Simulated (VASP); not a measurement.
# Co2Si with LDA: from relaxation to properties, part 2 of 2

Aim: relax Co2Si, then compute properties on the relaxed cell. The start is a cell from a database of measured crystal structures.

VASP 6.6.1; LDA, spin-polarised from a ferromagnetic start; plane waves and PAW (Co, Si).

So far, largest spin moment in the PAW sphere (μB): step 6 (density of states (LDA)) 0.202.

## (7) Volume scan with LDA, volume scale 0.94

An equation of state needs energies on both sides of the minimum, all on one mesh and cutoff.

INCAR

```
SYSTEM = Co2Si
PREC = Accurate
ENCUT = 400
EDIFF = 1E-06
NELM = 100
ISMEAR = 1
SIGMA = 0.2
LREAL = .FALSE.
ALGO = Normal
GGA = CA
NBANDS = 72
ISPIN = 2
MAGMOM = 2 2 2 2 2 2 2 2 0 0 0 0
LASPH = .TRUE.
LMAXMIX = 4
LORBIT = 11
LWAVE = .FALSE.
LCHARG = .FALSE.
KPAR = 8
ISIF = 2
```

POSCAR

```
Co2Si
1.0
    4.6614563404      0.0000000000      0.0000000000
    0.0000000000      3.5598295853      0.0000000000
    0.0000000000      0.0000000000      6.7673388385
Co Si
8 4
Direct
    0.9612816497      0.7500000000      0.2190710225
    0.0387183503      0.2500000000      0.7809289775
    0.5387183503      0.2500000000      0.7190710225
    0.4612816497      0.7500000000      0.2809289775
    0.8269580259      0.7500000000      0.5652619719
    0.1730419741      0.2500000000      0.4347380281
    0.6730419741      0.2500000000      0.0652619719
    0.3269580259      0.7500000000      0.9347380281
    0.3003515370      0.7500000000      0.6051071755
    0.6996484630      0.2500000000      0.3948928245
    0.1996484630      0.2500000000      0.1051071755
    0.8003515370      0.7500000000      0.8948928245
```

KPOINTS

```
Automatic mesh
0
Gamma
6 7 4
0 0 0
```

The projector-augmented-wave data sets are Co and Si (LDA family, release 64).

Launch:

```sh
> mpirun -np 8 vasp_std
```

Run time: 75 s. Hardware: 8 MPI ranks of AMD EPYC 9R45, shared host; peak memory 3.5 GiB.

The scan keeps the cell's shape and the fractional positions fixed.

Numbers from this step:

```yaml
scf_cycles: 23
bands: 72
irreducible_k_points: 48
free_energy_toten: -95.6684 eV
energy_at_zero_smearing: -95.6619 eV
fermi_energy: 13.50 eV
pressure: 20.44 GPa
moment_of_the_cell_from_the_last_line_of_the_log: 0 μB
```

The spin moment in the PAW sphere vanishes on all atoms.

Force by atom:

```csv
atom,x (eV/Å),y (eV/Å),z (eV/Å),size
Co1,-0.045,0.000,0.114,0.123
Co2,0.045,0.000,-0.114,0.123
Co3,0.045,0.000,0.114,0.123
Co4,-0.045,0.000,-0.114,0.123
Co5,-0.017,0.000,0.015,0.023
Co6,0.017,0.000,-0.015,0.023
Co7,0.017,0.000,0.015,0.023
Co8,-0.017,0.000,-0.015,0.023
Si9,0.115,0.000,-0.017,0.116
Si10,-0.115,0.000,0.017,0.116
Si11,-0.115,0.000,-0.017,0.116
Si12,0.115,0.000,0.017,0.116
```

The pressure here is 20.44 GPa.

## (8) Volume scan with LDA, volume scale 0.96

INCAR is that of step 7.

POSCAR, as its differences from that of step 7:

```diff
@@ -2,5 +2,5 @@
 1.0
-    4.6614563404      0.0000000000      0.0000000000
-    0.0000000000      3.5598295853      0.0000000000
-    0.0000000000      0.0000000000      6.7673388385
+    4.6942845794      0.0000000000      0.0000000000
+    0.0000000000      3.5848996337      0.0000000000
+    0.0000000000      0.0000000000      6.8149977245
 Co Si
```

KPOINTS is that of step 7.

Launch:

```sh
> mpirun -np 8 vasp_std
```

Elapsed: 79 s, on 8 MPI ranks; peak memory 3.6 GiB; 10 min of CPU time.

Numbers from this step:

| Quantity | Value |
| --- | --- |
| SCF cycles | 24 |
| free energy (TOTEN) | -95.9245 eV |
| energy at zero smearing | -95.9184 eV |
| Fermi energy | 13.13 eV |
| pressure | 12.98 GPa |

Force by atom:

```csv
atom,x (eV/Å),y (eV/Å),z (eV/Å),size
Co1,-0.0298,0.0000,0.0752,0.0809
Co2,0.0298,0.0000,-0.0752,0.0809
Co3,0.0298,0.0000,0.0752,0.0809
Co4,-0.0298,0.0000,-0.0752,0.0809
Co5,-0.0106,0.0000,0.0098,0.0145
Co6,0.0106,0.0000,-0.0098,0.0145
Co7,0.0106,0.0000,0.0098,0.0145
Co8,-0.0106,0.0000,-0.0098,0.0145
Si9,0.0765,0.0000,-0.0107,0.0772
Si10,-0.0765,0.0000,0.0107,0.0772
Si11,-0.0765,0.0000,-0.0107,0.0772
Si12,0.0765,0.0000,0.0107,0.0772
```

The pressure falls from 20.44 to 12.98 GPa.

The run ends at a pressure of 12.98 GPa, with forces up to 0.081 eV/Å.

## (9) Volume scan with LDA, volume scale 0.98

INCAR is that of step 8.

POSCAR, as its differences from that of step 8:

```diff
@@ -2,5 +2,5 @@
 1.0
-    4.6942845794      0.0000000000      0.0000000000
-    0.0000000000      3.5848996337      0.0000000000
-    0.0000000000      0.0000000000      6.8149977245
+    4.7266599788      0.0000000000      0.0000000000
+    0.0000000000      3.6096238607      0.0000000000
+    0.0000000000      0.0000000000      6.8619991941
 Co Si
```

KPOINTS is that of step 8.

Launch:

```sh
> mpirun -np 8 vasp_std
```

The job ended after 78 s (8 MPI ranks; peak memory 3.6 GiB; 10 min of CPU time).

The pressure falls from 12.98 to 6.30 GPa.

The run ends at a pressure of 6.30 GPa, with forces up to 0.042 eV/Å.

## (10) Volume scan with LDA, volume scale 1

INCAR is that of step 9.

POSCAR, as its differences from that of step 9:

```diff
@@ -2,5 +2,5 @@
 1.0
-    4.7266599788      0.0000000000      0.0000000000
-    0.0000000000      3.6096238607      0.0000000000
-    0.0000000000      0.0000000000      6.8619991941
+    4.7585978394      0.0000000000      0.0000000000
+    0.0000000000      3.6340139510      0.0000000000
+    0.0000000000      0.0000000000      6.9083654600
 Co Si
```

KPOINTS is that of step 9.

Launch:

```sh
> mpirun -np 8 vasp_std
```

The job ended after 85 s (8 MPI ranks; peak memory 3.7 GiB; 11 min of CPU time).

The pressure falls from 6.30 to 0.33 GPa.

The run ends at a pressure of 0.33 GPa, with forces up to 0.0086 eV/Å.

## (11) Volume scan with LDA, volume scale 1.02

INCAR is that of step 10.

POSCAR, as its differences from that of step 10:

```diff
@@ -2,5 +2,5 @@
 1.0
-    4.7585978394      0.0000000000      0.0000000000
-    0.0000000000      3.6340139510      0.0000000000
-    0.0000000000      0.0000000000      6.9083654600
+    4.7901126508      0.0000000000      0.0000000000
+    0.0000000000      3.6580809699      0.0000000000
+    0.0000000000      0.0000000000      6.9541175580
 Co Si
```

KPOINTS is that of step 10.

Launch:

```sh
> mpirun -np 8 vasp_std
```

It took 92 s on 8 MPI ranks; peak memory 3.7 GiB.

The pressure falls from 0.33 to -5.02 GPa, so it vanishes between these two volumes.

## (12) Volume scan with LDA, volume scale 1.04

INCAR is that of step 11.

POSCAR, as its differences from that of step 11:

```diff
@@ -2,5 +2,5 @@
 1.0
-    4.7901126508      0.0000000000      0.0000000000
-    0.0000000000      3.6580809699      0.0000000000
-    0.0000000000      0.0000000000      6.9541175580
+    4.8212181500      0.0000000000      0.0000000000
+    0.0000000000      3.6818354081      0.0000000000
+    0.0000000000      0.0000000000      6.9992754308
 Co Si
```

KPOINTS is that of step 11.

Launch:

```sh
> mpirun -np 8 vasp_std
```

Elapsed: 79 s, on 8 MPI ranks; peak memory 3.7 GiB; 10 min of CPU time.

Spin moment in the PAW sphere by atom:

```csv
atom,spin moment in the PAW sphere (μB)
Co1,0.100
Co2,0.100
Co3,0.100
Co4,0.100
Co5,0.059
Co6,0.059
Co7,0.059
Co8,0.059
Si9,-0.004
Si10,-0.004
Si11,-0.004
Si12,-0.004
```

The pressure falls from -5.02 to -9.79 GPa.

The run ends at a pressure of -9.79 GPa, with forces up to 0.064 eV/Å.

## (13) Volume scan with LDA, volume scale 1.06

A prediction first. A parabola through the 6 pressures of evenly scaled cells so far, P = 0.31 -283.4 t +671 t² GPa with t = ln(V/V₁) and V₁ the volume at scale 1, gives -13.93 GPa at t = +0.0583.

INCAR is that of step 12.

POSCAR, as its differences from that of step 12:

```diff
@@ -2,5 +2,5 @@
 1.0
-    4.8212181500      0.0000000000      0.0000000000
-    0.0000000000      3.6818354081      0.0000000000
-    0.0000000000      0.0000000000      6.9992754308
+    4.8519273738      0.0000000000      0.0000000000
+    0.0000000000      3.7052872213      0.0000000000
+    0.0000000000      0.0000000000      7.0438580050
 Co Si
```

KPOINTS is that of step 12.

Launch:

```sh
> mpirun -np 8 vasp_std
```

Run time: 87 s. Hardware: 8 MPI ranks; peak memory 3.8 GiB; 11 min of CPU time.

Spin moment in the PAW sphere by atom:

```csv
atom,spin moment in the PAW sphere (μB)
Co1,0.146
Co2,0.146
Co3,0.146
Co4,0.146
Co5,0.086
Co6,0.086
Co7,0.086
Co8,0.086
Si9,-0.006
Si10,-0.006
Si11,-0.006
Si12,-0.006
```

The pressure falls from -9.79 to -14.06 GPa. The parabola predicted -13.93 GPa, +0.13 GPa off.

## (14) The series together

Times are for 8 MPI ranks of AMD EPYC 9R45, shared host. The series side by side:

```csv
no.,volume scale,energy above the lowest point (meV/atom),pressure (GPa),time,memory (GiB)
1,0.94,38.68,20.44,75 s,3.5
2,0.96,17.3,12.98,79 s,3.6
3,0.98,4.71,6.299,78 s,3.6
4,1,0,0.3289,85 s,3.7
5,1.02,2.33,-5.018,92 s,3.7
6,1.04,10.82,-9.790,79 s,3.7
7,1.06,24.91,-14.06,87 s,3.8
```

## (15) Fit for LDA

This step: Birch-Murnaghan fit, LDA; plane waves and PAW (VASP 6.6.1).

Derived from the runs above.

This step gave:

```
pressure derivative of the bulk modulus : 4.807
r.m.s. error of the fit                 : 1.31e-5 eV/atom
minimum inside the sampled range        : yes
bulk modulus                            : 277.2 GPa
equilibrium volume of the fit           : 9.986 Å³/atom
```

Energy above the fitted minimum against volume:

```csv
volume (Å³/atom),energy above the fitted minimum (eV/atom)
9.358,0.0387
9.557,0.0174
9.756,0.00478
9.955,7.1e-5
10.155,0.00240
10.354,0.0109
10.553,0.0250
```

The fitted volume lies +0.31 % from the relaxed one. At a finite cutoff and mesh the minimum of the energy and the zero of the stress don't quite coincide, and the relaxation stops at a threshold. The atoms bear forces along the scan, since they were held; freeing them would lower the modulus. The moment of the cell changes from 0.00 to 0.87 μB along the scan, so one smooth curve joins unlike magnetic states and the fitted constants suffer.

## (16) Band structure (LDA), changed input

This step: LDA, spin-polarised from a ferromagnetic start; plane waves and PAW (Co, Si) (VASP 6.6.1).

Levels along the symmetry lines show where the bands peak and cross; KPOINTS_OPT computes them in the converged potential. Some settings are moved from the usual, to see what they do.

INCAR, as its differences from that of step 13:

```diff
@@ -2,3 +2,3 @@
 PREC = Accurate
-ENCUT = 400
+ENCUT = 350
 EDIFF = 1E-06
@@ -10,3 +10,3 @@
 GGA = CA
-NBANDS = 72
+NBANDS = 88
 ISPIN = 2
@@ -19,2 +19,2 @@
 KPAR = 8
-ISIF = 2
+ISYM = 0
```

POSCAR, as its differences from that of step 13:

```diff
@@ -2,5 +2,5 @@
 1.0
-    4.8519273738      0.0000000000      0.0000000000
-    0.0000000000      3.7052872213      0.0000000000
-    0.0000000000      0.0000000000      7.0438580050
+    4.7585978394      0.0000000000      0.0000000000
+    0.0000000000      3.6340139510      0.0000000000
+    0.0000000000      0.0000000000      6.9083654600
 Co Si
```

KPOINTS is that of step 13.

KPOINTS_OPT

```
Line mode
12
Line-mode
Reciprocal
  0.00000000   0.00000000   0.00000000 GAMMA
  0.00000000  -0.50000000   0.00000000 X

  0.00000000  -0.50000000   0.00000000 X
 -0.50000000  -0.50000000   0.00000000 S

 -0.50000000  -0.50000000   0.00000000 S
 -0.50000000   0.00000000   0.00000000 Y

 -0.50000000   0.00000000   0.00000000 Y
  0.00000000   0.00000000   0.00000000 GAMMA

  0.00000000   0.00000000   0.00000000 GAMMA
  0.00000000   0.00000000  -0.50000000 Z

  0.00000000   0.00000000  -0.50000000 Z
  0.00000000  -0.50000000  -0.50000000 U

  0.00000000  -0.50000000  -0.50000000 U
 -0.50000000  -0.50000000  -0.50000000 R

 -0.50000000  -0.50000000  -0.50000000 R
 -0.50000000   0.00000000  -0.50000000 T

 -0.50000000   0.00000000  -0.50000000 T
  0.00000000   0.00000000  -0.50000000 Z

 -0.50000000   0.00000000   0.00000000 Y
 -0.50000000   0.00000000  -0.50000000 T

  0.00000000  -0.50000000  -0.50000000 U
  0.00000000  -0.50000000   0.00000000 X

 -0.50000000  -0.50000000   0.00000000 S
 -0.50000000  -0.50000000  -0.50000000 R
```

Launch:

```sh
> mpirun -np 8 vasp_std
```

Wall time 5.1 min (8 MPI ranks); peak memory 9.5 GiB.

ISYM = 0 switches symmetry off, which costs time and should not change a single point. The cutoff falls from 400 to 350 eV, which shrinks the basis; the stress suffers most (Pulay stress), and PAW energies need not rise evenly as the basis shrinks.

Numbers from this step:

* SCF cycles: 31
* bands: 88
* irreducible k-points: 86
* free energy (TOTEN): -96.1460 eV
* energy at zero smearing: -96.1406 eV
* Fermi energy: 12.46 eV
* pressure: 0.3091 GPa
* moment of the cell, from the last line of the log: -0.0085 μB

Spin moment in the PAW sphere by atom:

```csv
atom,spin moment in the PAW sphere (μB)
Co1,-0.0010
Co2,-0.0010
Co3,-0.0010
Co4,-0.0010
Co5,0.0000
Co6,0.0000
Co7,0.0000
Co8,0.0000
Si9,0.0000
Si10,0.0000
Si11,0.0000
Si12,0.0000
```

Both spin channels agree. Electronic bands along the path, in eV, zero at the Fermi level; # counts the bands kept:

```csv
point,#39,#40,#41,#42,#43,#44,#45,#46
Γ,-0.37,-0.35,-0.19,-0.05,0.05,0.08,0.51,1.05
0.45 of the way,-0.66,-0.34,-0.27,0.00,0.03,0.49,0.51,1.04
X,-0.85,-0.85,-0.44,-0.44,0.07,0.07,0.11,0.11
0.55 of the way,-0.68,-0.68,-0.42,-0.42,0.14,0.14,0.20,0.20
S,-0.49,-0.49,-0.49,-0.49,0.32,0.32,0.32,0.32
0.55 of the way,-0.40,-0.40,-0.28,-0.28,0.06,0.06,0.99,0.99
Y,-0.24,-0.24,-0.23,-0.23,0.06,0.06,2.38,2.38
0.55 of the way,-0.53,-0.27,-0.17,-0.08,0.07,0.18,0.75,1.79
Γ,-0.37,-0.35,-0.19,-0.05,0.05,0.08,0.51,1.05
0.55 of the way,-0.38,-0.28,-0.13,0.03,0.04,0.26,0.51,0.92
Z,-0.15,-0.15,-0.03,-0.03,0.03,0.03,0.70,0.70
0.55 of the way,-0.51,-0.51,-0.22,-0.22,0.25,0.25,0.50,0.50
U,-0.82,-0.82,-0.35,-0.35,0.04,0.04,0.56,0.56
0.45 of the way,-0.83,-0.83,-0.28,-0.28,0.04,0.04,0.50,0.50
R,-0.62,-0.62,-0.62,-0.62,0.36,0.36,0.36,0.36
0.55 of the way,-0.52,-0.52,-0.25,-0.25,0.70,0.70,1.15,1.15
T,-0.33,-0.33,0.07,0.07,0.62,0.62,1.17,1.17
0.55 of the way,-0.21,-0.21,0.05,0.05,0.31,0.31,1.10,1.10
Z,-0.15,-0.15,-0.03,-0.03,0.03,0.03,0.70,0.70
jump to Y,-0.24,-0.24,-0.23,-0.23,0.06,0.06,2.38,2.38
0.45 of the way,-0.30,-0.30,0.02,0.02,0.07,0.07,2.26,2.26
T,-0.33,-0.33,0.07,0.07,0.62,0.62,1.17,1.17
jump to U,-0.82,-0.82,-0.35,-0.35,0.04,0.04,0.56,0.56
0.45 of the way,-0.83,-0.83,-0.41,-0.41,-0.01,-0.01,0.35,0.35
X,-0.85,-0.85,-0.44,-0.44,0.07,0.07,0.11,0.11
jump to S,-0.49,-0.49,-0.49,-0.49,0.32,0.32,0.32,0.32
```

Of the projections kept (Co, Si), the largest for each band there; the rest of the weight can lie on other orbitals:

```csv
point,#39,#40,#41,#42,#43,#44,#45,#46
Γ,Co 0.97,Co 1.00,Co 0.97,Co 1.00,Co 1.00,Co 1.00,Co 0.97,Co 0.96
X,Co 0.99,Co 0.99,Co 0.99,Co 0.99,Co 1.00,Co 1.00,Co 0.99,Co 0.99
S,Co 1.00,Co 1.00,Co 1.00,Co 1.00,Co 0.97,Co 0.97,Co 0.97,Co 0.97
Y,Co 0.99,Co 0.99,Co 0.99,Co 0.99,Co 1.00,Co 1.00,Co 0.85,Co 0.85
Γ,Co 0.97,Co 1.00,Co 0.97,Co 1.00,Co 1.00,Co 1.00,Co 0.97,Co 0.96
Z,Co 0.98,Co 0.98,Co 0.99,Co 0.99,Co 0.96,Co 0.96,Co 0.96,Co 0.96
```

Against the sound run “Band structure (LDA)”, the energy at zero smearing moves by -1.2 meV an atom, the pressure by -0.02 GPa and the Fermi level by +0.01 eV.

## (17) What came out

| Quantity | Value |
| --- | --- |
| relaxed volume | 9.955 Å³/atom |
| relaxed conventional cell a, b, c | 4.759, 3.634, 6.908 Å |
| space group after relaxing, within 0.02 Å | Pnma (No. 62) |
| moment of the cell (8×11×6 mesh) | 1.21 μB |
| largest site moment (8×11×6 mesh) | 0.202 μB on Co1 |
| band gap | none, a metal |
| DOS at the Fermi level | 10.2 states/eV/cell |
| bulk modulus from the fit | 277 GPa |
| volume from the fit | 9.99 Å³/atom |

**Reading.** With LDA, Co2Si relaxes to 9.955 Å³/atom in space group Pnma, comes out as a metal, keeps moments of up to 0.202 μB (8×11×6 mesh) and has a bulk modulus of 277 GPa at fixed shape and positions, an upper bound. Against the listed cell the volume lies -8.6 % (a -3.2 %, b -2.8 %, c -2.8 %). Band structure (LDA): Of the bands kept, 4 cross the Fermi level on this path. Band structure (LDA), changed input: Of the bands kept, 4 cross the Fermi level on this path. Only the typed magnetic starts were tried, so the magnetic ground state may differ and with it the other results. No search among competing phases was made, and a listed structure need not be the one stable at ambient conditions. All values are for a static lattice at zero temperature.

[Lines on the potential files, build, host, timing and source positions are cut from VASP's logs without a mark.]

[Logs are printed without paths, hosts, clocks, repeated set-up lines and the standing remarks that a program may print on its own settings, such as how far it seeks lower states.]

[Hosts, paths, dates, database ids (printed as entryN), source tags and the programs' standing remarks are cut or masked in the printed files.]

[A measured line is paired with the nearest computed mode of its activity, which favours agreement.]

[In band tables of VASP the shares of atoms and orbitals are scaled to a sum of 1 inside the atoms' spheres.]
